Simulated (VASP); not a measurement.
# Ni3Pt (Pm-3m) in VASP: notebook, part 2 of 2

VASP 6.6.1. Earlier steps stand in the parts before.

### Step 4. Single point, r2SCAN, collinear spin, ferromagnetic start

This run uses another cell than the first one, of 12.54 Å³/atom.

File POSCAR:

```
Ni3Pt
1.0
    3.6878909850      0.0000000000      0.0000000000
    0.0000000000      3.6878909850      0.0000000000
    0.0000000000      0.0000000000      3.6878909850
Ni Pt
3 1
Direct
    0.5000000000      0.0000000000      0.5000000000
    0.0000000000      0.5000000000      0.5000000000
    0.5000000000      0.5000000000      0.0000000000
    0.0000000000      0.0000000000      0.0000000000
```

File INCAR.step1:

```
PREC = Accurate
ENCUT = 520
ISMEAR = -1
SIGMA = 0.15
LREAL = F
LASPH = T
NELM = 150
ISPIN = 2
MAGMOM = 1.5 1.5 1.5 0
LMAXMIX = 4
NBANDS = 32
GGA = PE
ALGO = Normal
EDIFF = 1E-4
LWAVE = T
LCHARG = F
```

File INCAR.step2:

```
PREC = Accurate
ENCUT = 520
EDIFF = 1E-6
ISMEAR = -1
SIGMA = 0.15
LREAL = F
LASPH = T
NELM = 150
ALGO = Normal
ISIF = 2
LWAVE = F
LCHARG = F
ISPIN = 2
MAGMOM = 1.5 1.5 1.5 0
LORBIT = 11
LMAXMIX = 4
METAGGA = R2SCAN
LMIXTAU = T
NBANDS = 32
ISTART = 1
```

File KPOINTS:

```
Automatic mesh
0
Gamma
  6 6 6
```

Potentials or basis: VASP PAW PBE potentials, release 64 (Ni, Pt).

The run is started by

```console
$ cat potpaw_PBE.64/Ni/POTCAR potpaw_PBE.64/Pt/POTCAR > POTCAR
$ cp INCAR.step1 INCAR
$ mpirun -np 1 vasp_std > vasp.out
$ cp INCAR.step2 INCAR
$ mpirun -np 1 vasp_std > vasp.out
```

OUTCAR:

```text
PREC = Accurate
   ENCUT = 520
   EDIFF = 1E-6
   ISMEAR = -1
   LREAL = F
   LASPH = T
   NELM = 150
   ISIF = 2
   ISPIN = 2
   LORBIT = 11
   METAGGA = R2SCAN
   ISTART = 1

 ion  position               nearest neighbor table
   1  0.500  0.000  0.500-   2 2.61   3 2.61   4 2.61   3 2.61   4 2.61   2 2.61   3 2.61   3 2.61
                             2 2.61   4 2.61   4 2.61   2 2.61
   2  0.000  0.500  0.500-   1 2.61   3 2.61   4 2.61   3 2.61   4 2.61   1 2.61   4 2.61   4 2.61
                             1 2.61   3 2.61   3 2.61   1 2.61
   3  0.500  0.500  0.000-   1 2.61   2 2.61   4 2.61   1 2.61   2 2.61   1 2.61   4 2.61   1 2.61
                             2 2.61   4 2.61   2 2.61   4 2.61
   4  0.000  0.000  0.000-   1 2.61   2 2.61   3 2.61   1 2.61   2 2.61   2 2.61   3 2.61   2 2.61
                             1 2.61   3 2.61   1 2.61   3 2.61

  LATTYP: Found a simple cubic cell.
 ALAT       =     3.6878909850

  Lattice vectors:

 A1 = (   3.6878909850,   0.0000000000,   0.0000000000)
 A2 = (   0.0000000000,   3.6878909850,   0.0000000000)
 A3 = (   0.0000000000,   0.0000000000,   3.6878909850)

Analysis of symmetry for initial positions (statically):
=====================================================================
 Subroutine PRICEL returns:
 Original cell was already a primitive cell.

 Routine SETGRP: Setting up the symmetry group for a
 simple cubic supercell.

 Subroutine GETGRP returns: Found 48 space group operations
 (whereof 48 operations were pure point group operations)
 out of a pool of 48 trial point group operations.

The static configuration has the point symmetry O_h .

Analysis of symmetry for dynamics (positions and initial velocities):
=====================================================================
 Subroutine PRICEL returns:
 Original cell was already a primitive cell.

 Routine SETGRP: Setting up the symmetry group for a
 simple cubic supercell.

 Subroutine GETGRP returns: Found 48 space group operations
 (whereof 48 operations were pure point group operations)
 out of a pool of 48 trial point group operations.

[... 164 lines left out ...]
 cond. band min:       9.1581048300   @ k =   0.3333   0.3333   0.1667
 fundamental gap:      0.0057165603
 Fermi energy:         9.1540577373

 spin component 1

 k-point     1 :       0.0000    0.0000    0.0000
  band No.  band energies     occupation
      1      -0.2554      1.00000
      2       3.2055      1.00000
      3       3.2055      1.00000
      4       3.9557      1.00000
      5       3.9557      1.00000
      6       3.9557      1.00000
[... 689 lines left out ...]
     31      28.8665      0.00000
     32      29.5625      0.00000
 Fermi energy:         9.1540577373

 spin component 2

 k-point     1 :       0.0000    0.0000    0.0000
  band No.  band energies     occupation
      1      -0.4236      1.00000
      2       3.4480      1.00000
      3       3.4480      1.00000
      4       4.6858      1.00000
      5       4.6858      1.00000
      6       4.6858      1.00000
[... 689 lines left out ...]
     31      28.8004      0.00000
     32      29.4337      0.00000

------------------------ aborting loop because EDIFF is reached ----------------------------------------

  FORCE on cell =-STRESS in cart. coord.  units (eV):
  Direction    XX          YY          ZZ          XY          YZ          ZX
  --------------------------------------------------------------------------------------
  -------------------------------------------------------------------------------------
  Total       -3.0749997     -3.0749997     -3.0749997     -0.0000000     -0.0000000      0.0000000
  in kB      -98.2248640    -98.2248640    -98.2248640     -0.0000000     -0.0000000      0.0000000
  external PRESSURE =     -98.2248640 kB  Pullay stress =       0.0000000 kB

 VOLUME and BASIS-vectors are now :
 -----------------------------------------------------------------------------
  energy-cutoff  :      520.00
  volume of cell :       50.16
      direct lattice vectors                 reciprocal lattice vectors
     3.687890985  0.000000000  0.000000000     0.271157690  0.000000000  0.000000000
     0.000000000  3.687890985  0.000000000     0.000000000  0.271157690  0.000000000
     0.000000000  0.000000000  3.687890985     0.000000000  0.000000000  0.271157690

 POSITION                                       TOTAL-FORCE (eV/Angst)
 -----------------------------------------------------------------------------------
      1.84395      0.00000      1.84395         0.000000      0.000000      0.000000
      0.00000      1.84395      1.84395         0.000000      0.000000      0.000000
      1.84395      1.84395      0.00000         0.000000      0.000000      0.000000
      0.00000      0.00000      0.00000         0.000000      0.000000      0.000000
 -----------------------------------------------------------------------------------
    total drift:                                0.000000      0.000000      0.000000

  FREE ENERGIE OF THE ION-ELECTRON SYSTEM (eV)
  ---------------------------------------------------
  free  energy   TOTEN  =       -87.8099609892 eV

  energy  without entropy=      -87.4564066522  energy(sigma->0) =      -87.63318382

 total charge

# of ion       s       p       d       tot
------------------------------------------
    1        0.463   0.460   8.285   9.208
    2        0.463   0.460   8.285   9.208
    3        0.463   0.460   8.285   9.208
    4        0.727   0.614   8.058   9.400
--------------------------------------------------
tot          2.116   1.995  32.915  37.025

 magnetization (x)

# of ion       s       p       d       tot
------------------------------------------
    1       -0.004  -0.026   0.919   0.889
    2       -0.004  -0.026   0.919   0.889
    3       -0.004  -0.026   0.919   0.889
    4       -0.011  -0.050   0.382   0.321
--------------------------------------------------
tot         -0.024  -0.128   3.139   2.987
```

Wall time 3.8 min (1 thread of Intel Xeon Platinum 8259CL at 2.50GHz (Skylake/Cascade Lake), shared host); peak memory 0.21 GiB.

Results:

- Free energy: -87.8100 eV
- Pressure: -9.8 GPa
- Net moment: 2.90 μB per cell
- Site moments: Ni +0.89; Pt +0.32 μB
- Valence electrons inside the program's atomic spheres: Ni 9.21; Pt 9.40

Levels at points of the mesh, in eV from the Fermi level:
Spin up:
```
           k point  band 18  band 19  band 20  band 21  band 22  band 23  band 24  band 25
(0.00, 0.00, 0.00)    -0.70    -0.42    -0.42    -0.42     2.30     2.30     2.30     7.90
(0.50, 0.00, 0.00)    -1.69    -1.47    -1.20    -1.15    -0.46     7.29     7.29     8.36
(0.50, 0.50, 0.00)    -1.94    -1.76    -1.76     0.27     0.27     0.72     1.96    10.13
(0.50, 0.50, 0.50)    -0.81    -0.81    -0.81    -0.41    -0.19    -0.19    -0.19     3.94
```
Spin down:
```tsv
k point	band 14	band 15	band 16	band 17	band 18	band 19	band 20	band 21	band 22	band 23
(0.00, 0.00, 0.00)	0.09	0.09	0.37	0.37	0.37	0.97	0.97	0.97	2.11	2.11
(0.50, 0.00, 0.00)	-0.91	-0.81	-0.81	-0.59	-0.59	-0.51	-0.48	0.37	0.96	7.56
(0.50, 0.50, 0.00)	-1.36	-1.21	-1.21	-0.53	-0.53	-0.45	-0.37	1.23	1.23	1.83
(0.50, 0.50, 0.50)	-0.34	-0.34	-0.34	0.03	0.03	0.03	0.30	0.30	0.30	0.55
```

Caveat: the cell stands under tension; the PAW data sets were made with another functional, which shifts forces and pressure a little; spin-orbit coupling is left out, which moves the levels of the heavy elements.

### Step 5. The runs side by side

```tsv
cell	gap on the mesh (eV)	pressure (GPa)	moment (μB)
a = 3.625 Å, 4 atoms	none	0.5	2.82
a = 3.657 Å, 4 atoms	none	-5.1	2.86
a = 3.688 Å, 4 atoms	none	-9.8	2.90
```

Alike in all rows: task single point; level r2SCAN; potentials or basis VASP PAW PBE potentials, release 64 (Ni, Pt); spin collinear, ferromagnetic start; k mesh 6 × 6 × 6; cutoff (eV) 520; smearing fermi-dirac 0.15 eV.

Caveats: the PAW data sets were made with another functional, which shifts forces and pressure a little; spin-orbit coupling is left out, which moves the levels of the heavy elements; the cell stands under tension (at least some runs).

Total energies depend on the potentials used, so only differences within one code and one set of settings carry meaning.

The gap in the log of VASP goes by the Fermi energy; the results here count the filled bands.